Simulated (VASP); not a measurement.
BAs:

```
As B
1.0
     3.39093    0.00000    0.00000
    -1.69547    2.93663    0.00000
     0.00000    0.00000    5.60955
As B
2 2
Cartesian
  1.6169 0.9340 2.8718
  -0.0967 2.0694 0.0023
  1.6511 1.0307 4.8218
  -0.0762 1.9783 2.0731
```

The cell comes from a database or a generator and needn't be the stable form of this composition.

The cell isn't the ideal one: atoms moved at random, drawn with an rms of 0.1 Å.

```yaml
Program: VASP 6.6.1
Task: relaxation of the atoms
Functional: r2SCAN
Potentials_or_basis: VASP PAW PBE potentials, release 64 (As, B)
Cutoff: 520 eV
k_mesh: 9 × 9 × 5
Occupations: gaussian, width 0.05 eV
Spin: no spin polarisation
```

At the start: pressure -1.7 GPa; volume 13.96 Å³/atom.

Problem. Where does the relaxation end?

Solution. Over 12 steps the energy falls by 69.2 meV/atom; space group P6_3mc (No. 186, to 0.05 Å).

Step by step:
```csv
step,energy change (eV),largest force (eV/Å),pressure (GPa)
1,0.0000,2.8908,-1.70
2,-0.1823,1.4262,-2.13
3,-0.2579,0.4427,-2.62
4,-0.2675,0.2191,-2.67
5,-0.2678,0.1811,-2.67
6,-0.2705,0.1314,-2.68
7,-0.2727,0.2717,-2.68
8,-0.2729,0.2277,-2.68
9,-0.2745,0.1730,-2.67
10,-0.2765,0.0872,-2.65
11,-0.2767,0.0393,-2.65
12,-0.2768,0.0163,-2.66
```

Final structure:
```
As B
1.0
     3.39093    0.00000    0.00000
    -1.69547    2.93663    0.00000
     0.00000    0.00000    5.60955
As B
2 2
Cartesian
  1.6217 1.0139 2.7943
  -0.0737 1.9924 5.5996
  1.6213 1.0137 4.8953
  -0.0742 1.9924 2.0895
```

Caveat: the PAW data sets were made with another functional, which shifts forces and pressure a little.

Timing: the r2SCAN relaxation behind this (4 atoms in its input) needed 40 min of wall time on one MPI rank of AMD EPYC 9R45 (Zen 5). The command was `mpirun -np 1 vasp_std > vasp.out`. The host was shared with other jobs, which can slow a run.
